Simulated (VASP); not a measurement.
# Na3Ge4Au4 (a cell with a defect) in VASP: notebook, part 3 of 3

VASP 6.6.1. Earlier steps stand in the parts before.

## Step 4: Single point, PBE

File INCAR:

```
PREC = Accurate ; ENCUT = 520
EDIFF = 1E-6 ; ISMEAR = -1
SIGMA = 0.05 ; LREAL = False
LASPH = True ; NELM = 100
ALGO = Fast ; ISIF = 2
LWAVE = False ; LCHARG = False
GGA = PE ; NBANDS = 72
```

File KPOINTS:

```
Automatic mesh
0
Gamma
  3 2 3
```

File POSCAR:

```
Na3Ge4Au4
1.0
   -2.2187942500      3.6317580000      3.7787751500
    8.8751780000      0.0000000000     -0.0000005900
    2.2187942500      3.6317580000     -3.7787751500
Na Ge Au
3 4 4
Direct
    0.3388739981      0.3215191394      0.6577518784
    0.5783732686      0.7913537752      0.4182220442
    0.2236765982      0.8727730535      0.7729324821
    0.6504678620      0.1617470871      1.0106954094
   -0.0140576570      0.1617386542      0.3461648624
    0.6421251100      0.6571264121      1.0056311557
   -0.0090479100      0.6571202957      0.3544605174
    0.1981750127      0.0028972582      0.2000004715
    0.7966084207      0.0029093525      0.7984449942
    0.1963086733      0.5082523317      0.1800377132
    0.8165875168      0.5082658279      0.8002914162
```

Potentials or basis: VASP PAW PBE potentials, release 64 (Na_pv, Ge_d, Au).

Command:

```
> cat potpaw_PBE.64/Na_pv/POTCAR potpaw_PBE.64/Ge_d/POTCAR potpaw_PBE.64/Au/POTCAR > POTCAR
> mpirun -np 1 vasp_std > vasp.out
```

OUTCAR:

```text
PREC = Accurate
   ENCUT = 520
   EDIFF = 1E-6
   ISMEAR = -1
   LREAL = False
   LASPH = True
   NELM = 100
   ISIF = 2
   GGA = PE

 ion  position               nearest neighbor table
   1  0.339  0.322  0.658-  11 2.74  10 2.74   5 2.76   4 2.76
   2  0.578  0.791  0.418-   8 3.18   9 3.18  10 3.19  11 3.19
   3  0.224  0.873  0.773-   9 3.00   8 3.00   8 3.12   9 3.12  11 3.12  10 3.12
   4  0.650  0.162  0.011-   5 2.44   9 2.60   8 2.61  11 2.66   1 2.76
   5  0.986  0.162  0.346-   4 2.44   8 2.60   9 2.61  10 2.66   1 2.76
   6  0.642  0.657  0.006-   7 2.53  10 2.54  11 2.60   9 2.65
   7  0.991  0.657  0.354-   6 2.53  11 2.54  10 2.60   8 2.65
   8  0.198  0.003  0.200-   5 2.60   4 2.61   7 2.65   9 2.92   3 3.00   3 3.12   2 3.18
   9  0.797  0.003  0.798-   4 2.60   5 2.61   6 2.65   8 2.92   3 3.00   3 3.12   2 3.18
  10  0.196  0.508  0.180-   6 2.54   7 2.60   5 2.66   1 2.74  11 2.76   3 3.12   2 3.19
  11  0.817  0.508  0.800-   7 2.54   6 2.60   4 2.66   1 2.74  10 2.76   3 3.12   2 3.19

  LATTYP: Found a base centered monoclinic cell.
 ALAT       =     8.7640606018
 B/A-ratio  =     0.8287843193
 C/A-ratio  =     0.9999999997
 COS(beta)  =    -0.4872408670

  Lattice vectors:

 A1 = (  -2.2187942500,  -3.6317580000,   3.7787751500)
 A2 = (  -2.2187942500,   3.6317580000,   3.7787751500)
 A3 = (  -4.4375895000,   0.0000000000,  -7.5575497100)

Analysis of symmetry for initial positions (statically):
=====================================================================
 Subroutine PRICEL returns:
 Original cell was already a primitive cell.

 Routine SETGRP: Setting up the symmetry group for a
 base centered monoclinic supercell.

 Subroutine GETGRP returns: Found  1 space group operations
 (whereof  1 operations were pure point group operations)
 out of a pool of  4 trial point group operations.

The static configuration has the point symmetry C_1 .

Analysis of symmetry for dynamics (positions and initial velocities):
=====================================================================
 Subroutine PRICEL returns:
[... 145 lines left out ...]
  energy-cutoff  :      520.00
  volume of cell :      243.60
 maximum number of plane-waves:      6597
 NGX is ok and might be reduce to    42
   NGX = 21   NGY = 33   NGZ = 21

 number of electron     120.9999999 magnetization

 Free energy of the ion-electron system (eV)
  ---------------------------------------------------
  ext. energy  EPLUGINS =         0.00000000
  ---------------------------------------------------
  free energy    TOTEN  =       -36.78560158 eV

  energy without entropy =      -36.76108076  energy(sigma->0) =      -36.77334117

 E-fermi :   4.2885     XC(G=0):  -9.7849

 val. band max:        4.2872453067   @ k =  -0.0000   0.5000   0.0000
 cond. band min:       4.3065654816   @ k =   0.3333   0.0000   0.0000
 fundamental gap:      0.0193201750
 Fermi energy:         4.2885498342

 k-point     1 :       0.0000    0.0000    0.0000
  band No.  band energies     occupation
      1     -20.1284      2.00000
      2     -20.0714      2.00000
      3     -20.0695      2.00000
      4     -20.0656      2.00000
      5     -20.0648      2.00000
      6     -20.0613      2.00000
[... 739 lines left out ...]
     71       9.9230      0.00000
     72      10.1607      0.00000

------------------------ aborting loop because EDIFF is reached ----------------------------------------

  FORCE on cell =-STRESS in cart. coord.  units (eV):
  Direction    XX          YY          ZZ          XY          YZ          ZX
  --------------------------------------------------------------------------------------
  -------------------------------------------------------------------------------------
  Total       -0.4099570      7.3798594     -0.5426593     -0.0011205      0.0001293      1.2021389
  in kB       -2.6963351     48.5381997     -3.5691341     -0.0073697      0.0008502      7.9066086
  external PRESSURE =      14.0909102 kB  Pullay stress =       0.0000000 kB

 VOLUME and BASIS-vectors are now :
 -----------------------------------------------------------------------------
  energy-cutoff  :      520.00
  volume of cell :      243.60
      direct lattice vectors                 reciprocal lattice vectors
    -2.218794250  3.631758000  3.778775150     0.000000009  0.137674371  0.132318013
     8.875178000  0.000000000 -0.000000590     0.112673801  0.000000000  0.066158999
     2.218794250  3.631758000 -3.778775150    -0.000000009  0.137674371 -0.132318013

 POSITION                                       TOTAL-FORCE (eV/Angst)
 -----------------------------------------------------------------------------------
      3.56106      3.61950     -1.20497         0.311960      0.000454     -0.456585
      6.66806      3.61939      0.60518        -0.020602      0.000494      0.026554
      8.96470      3.61944     -2.07552        -0.006914     -0.000292      0.032733
      0.01601      2.40119      2.41756        -0.030468      0.022634      0.063703
      0.01592      4.83789      2.41758        -0.030157     -0.023767      0.062947
      4.41986      2.35249      2.40517        -0.050766      0.013965      0.036876
      4.41982      4.88621      2.40516        -0.050287     -0.013861      0.038125
      0.02976      1.44608     -0.00690        -0.036881      0.013892      0.036594
      0.02990      5.79285     -0.00694        -0.037060     -0.013617      0.036758
      4.47473      1.36680      0.06148        -0.024413     -0.040641      0.061195
      4.47479      5.87211      0.06158        -0.024411      0.040738      0.061099
 -----------------------------------------------------------------------------------
    total drift:                                0.001590     -0.000807     -0.000884

  FREE ENERGIE OF THE ION-ELECTRON SYSTEM (eV)
  ---------------------------------------------------
  free  energy   TOTEN  =       -36.7856015781 eV

  energy  without entropy=      -36.7610807608  energy(sigma->0) =      -36.77334117
```

OSZICAR:

```text
N       E                     dE             d eps       ncg     rms          rms(c)
DAV:   1     0.165750656995E+04    0.16575E+04   -0.54594E+04  1912   0.348E+03
DAV:   2     0.299248395955E+03   -0.13583E+04   -0.12995E+04  1448   0.115E+03
DAV:   3    -0.855336241332E+01   -0.30780E+03   -0.29480E+03  1488   0.276E+02
[... 12 lines left out ...]
RMM:  16    -0.367855918775E+02   -0.88843E-05   -0.12363E-04  1904   0.334E-02    0.222E-03
RMM:  17    -0.367855988393E+02   -0.69618E-05   -0.68295E-05  1890   0.229E-02    0.807E-03
RMM:  18    -0.367856005106E+02   -0.16713E-05   -0.26919E-05  1866   0.152E-02    0.553E-03
RMM:  19    -0.367856015146E+02   -0.10040E-05   -0.14924E-05  1818   0.104E-02    0.419E-03
RMM:  20    -0.367856015781E+02   -0.63450E-07   -0.65058E-06  1718   0.743E-03
   1 F= -.36785602E+02 E0= -.36773341E+02  d E =-.245208E-01
```

Run time: 3.1 min. Hardware: 1 thread of Intel Xeon 6975P-C (Granite Rapids), shared host; peak memory 0.43 GiB.

What came out:

```yaml
Free_energy: -36.7856 eV
Pressure: 1.4 GPa
Largest_force: 0.553 eV/Å
Band_gap_on_the_k_mesh: none (metal or under the smearing width)
```

Forces in eV/Å, atoms in the order of the input:
```
Na   0.312  0.000 -0.457
Na  -0.021  0.000  0.027
Na  -0.007  0.000  0.033
Ge  -0.030  0.023  0.064
Ge  -0.030 -0.024  0.063
Ge  -0.051  0.014  0.037
Ge  -0.050 -0.014  0.038
Au  -0.037  0.014  0.037
Au  -0.037 -0.014  0.037
Au  -0.024 -0.041  0.061
Au  -0.024  0.041  0.061
```

Stress tensor (GPa, compression positive):
```
-0.27  0.00  0.79
 0.00  4.85  0.00
 0.79  0.00 -0.36
```

Levels at points of the mesh, in eV from the Fermi level:
```tsv
k point	band 56	band 57	band 58	band 59	band 60	band 61	band 62	band 63	band 64	band 65
(0.00, 0.00, 0.00)	-2.06	-1.82	-1.74	-1.11	-0.44	1.00	1.25	1.43	1.69	1.81
(0.00, 0.50, 0.00)	-1.79	-1.53	-1.22	-1.18	-0.28	-0.16	0.00	0.24	1.62	1.68
```

Caveat: the k mesh is coarse (spacing up to 0.41 Å⁻¹), so the values aren't converged. The run has no spin-orbit coupling, so splittings on Au are missing.

## Step 5: Single point, PBE

File INCAR:

```
PREC = Accurate
ENCUT = 520
EDIFF = 1E-7
ISMEAR = -1
SIGMA = 0.05
LREAL = F
LASPH = T
NELM = 60
ALGO = Fast
ISIF = 2
LWAVE = F
LCHARG = F
GGA = PE
NBANDS = 72
```

File KPOINTS:

```
regular mesh
0
Gamma
  3 2 3
```

File POSCAR:

```
Na3Ge4Au4
1.0
   -2.2187942500      3.6317580000      3.7787751500
    8.8751780000      0.0000000000     -0.0000005900
    2.2187942500      3.6317580000     -3.7787751500
Na Ge Au
3 4 4
Direct
    0.4032638688      0.3134381376      0.5934143240
    0.5785384086      0.7887156586      0.4181116986
    0.2251863056      0.8699510685      0.7714750909
    0.6492412398      0.1598498726      1.0153008360
   -0.0186134726      0.1598389288      0.3474434773
    0.6419601129      0.6581638188      1.0041162501
   -0.0074734718      0.6581615116      0.3546810776
    0.1984209551      0.0041091305      0.1971679029
    0.7994914423      0.0041193042      0.7982526805
    0.1941215210      0.5090911870      0.1806025107
    0.8160753055      0.5091055381      0.8025308901
```

Potentials or basis: VASP PAW PBE potentials, release 64 (Na_pv, Ge_d, Au).

Command:

```
> cat potpaw_PBE.64/Na_pv/POTCAR potpaw_PBE.64/Ge_d/POTCAR potpaw_PBE.64/Au/POTCAR > POTCAR
> mpirun -np 1 vasp_std > vasp.out
```

OUTCAR:

```text
PREC = Accurate
   ENCUT = 520
   EDIFF = 1E-7
   ISMEAR = -1
   LREAL = F
   LASPH = T
   NELM = 60
   ISIF = 2
   GGA = PE

 ion  position               nearest neighbor table
   1  0.403  0.313  0.593-   5 2.70   4 2.70  11 2.71  10 2.71
   2  0.579  0.789  0.418-  10 3.17  11 3.17
   3  0.225  0.870  0.771-   9 3.01   8 3.01  11 3.10  10 3.10   8 3.14   9 3.14
   4  0.649  0.160  0.015-   5 2.41   8 2.58   9 2.61  11 2.68   1 2.70
   5  0.981  0.160  0.347-   4 2.41   9 2.58   8 2.61  10 2.68   1 2.70
   6  0.642  0.658  0.004-   7 2.55  10 2.56  11 2.58   9 2.65
[... 963 lines left out ...]

 VOLUME and BASIS-vectors are now :
 -----------------------------------------------------------------------------
  energy-cutoff  :      520.00
  volume of cell :      243.60
      direct lattice vectors                 reciprocal lattice vectors
    -2.218794250  3.631758000  3.778775150     0.000000009  0.137674371  0.132318013
     8.875178000  0.000000000 -0.000000590     0.112673801  0.000000000  0.066158999
     2.218794250  3.631758000 -3.778775150    -0.000000009  0.137674371 -0.132318013

 POSITION                                       TOTAL-FORCE (eV/Angst)
 -----------------------------------------------------------------------------------
      3.20372      3.61969     -0.71854        -0.016007     -0.000325     -0.018058
      6.64404      3.61959      0.60622        -0.014096      0.000042     -0.012458
      8.93307      3.61963     -2.06430        -0.005607     -0.000397      0.002842
      0.01211      2.41346      2.39552         0.002539      0.032002     -0.000997
      0.01201      4.82599      2.39553         0.002614     -0.031339     -0.000647
      4.42608      2.34639      2.41027        -0.008425      0.010933     -0.011645
      4.42605      4.89273      2.41027        -0.008156     -0.010868     -0.010337
      0.03369      1.43668      0.00474         0.004591      0.002200      0.003099
      0.03381      5.80262      0.00468         0.004415     -0.002129      0.003133
      4.48828      1.36091      0.05108         0.019108     -0.056508      0.022534
      4.48835      5.87839      0.05118         0.019024      0.056388      0.022534
 -----------------------------------------------------------------------------------
    total drift:                               -0.000794     -0.000003     -0.002107

  FREE ENERGIE OF THE ION-ELECTRON SYSTEM (eV)
  ---------------------------------------------------
  free  energy   TOTEN  =       -36.5968054890 eV

  energy  without entropy=      -36.5725973211  energy(sigma->0) =      -36.58470141
```

stdout:

```text
POSCAR found type information on POSCAR NaGeAu
 POSCAR found :  3 types and      11 ions
 scaLAPACK will be used
 LDA part: xc-table for (Slater+PW92), standard interpolation
 POSCAR, INCAR and KPOINTS ok, starting setup
 FFT: planning ... GRIDC
 FFT: planning ... GRID_SOFT
 FFT: planning ... GRID
 WAVECAR not read
 entering main loop
 num prob RMM:  18    -0.365968033924E+02   -0.23954E-05   -0.30477E-05  1910   0.150E-02    0.209E-03
 num prob WARNING in EDDRMM: call to ZHEGV failed, returncode =   8  4     61
 num prob  num prob RMM:  22    -0.365968057040E+02    0.14735E-06   -0.16784E-06  1785   0.359E-03    0.272E-03
 num prob  num prob RMM:  23    -0.365968055783E+02    0.12561E-06   -0.98640E-07  1632   0.252E-03    0.133E-03
 num prob RMM:  24    -0.365968054890E+02    0.89396E-07   -0.45451E-07  1371   0.187E-03
```

Wall time 4 min (1 thread of Intel Xeon 6975P-C (Granite Rapids), shared host); peak memory 0.43 GiB.

Results:

* Free energy: -36.5968 eV
* Pressure: 1.7 GPa
* Largest force: 0.064 eV/Å
* Band gap on the k mesh: none (metal or under the smearing width)

Forces in eV/Å, atoms in the order of the input:
```
Na  -0.016  0.000 -0.018
Na  -0.014  0.000 -0.012
Na  -0.006  0.000  0.003
Ge   0.003  0.032 -0.001
Ge   0.003 -0.031 -0.001
Ge  -0.008  0.011 -0.012
Ge  -0.008 -0.011 -0.010
Au   0.005  0.002  0.003
Au   0.004 -0.002  0.003
Au   0.019 -0.057  0.023
Au   0.019  0.056  0.023
```

Caveat: the k mesh is coarse (spacing up to 0.41 Å⁻¹), so the values aren't converged.

## Step 6: Overview

```csv
cell,further INCAR settings,gap on the mesh (eV),pressure (GPa),largest force (eV/Å)
"P1, 22.15 Å³/atom",ALGO = Fast; EDIFF = 1e-06; NBANDS = 72,none,0.1,-
"Cm, 22.15 Å³/atom",ALGO = Fast; EDIFF = 1e-07; NBANDS = 72,none,1.7,0.06
"Cm, 22.15 Å³/atom",ALGO = Fast; EDIFF = 1e-06; NBANDS = 72,none,1.4,0.55
```

Alike in all rows: task single point; level PBE; potentials or basis VASP PAW PBE potentials, release 64 (Na_pv, Ge_d, Au); no spin polarisation; k mesh 3 × 2 × 3; cutoff (eV) 520; smearing fermi-dirac 0.05 eV; the mesh is coarse, so values aren't converged.

Caveats: all runs use coarse meshes.

Absolute energies hang on the potentials; compare differences alone.
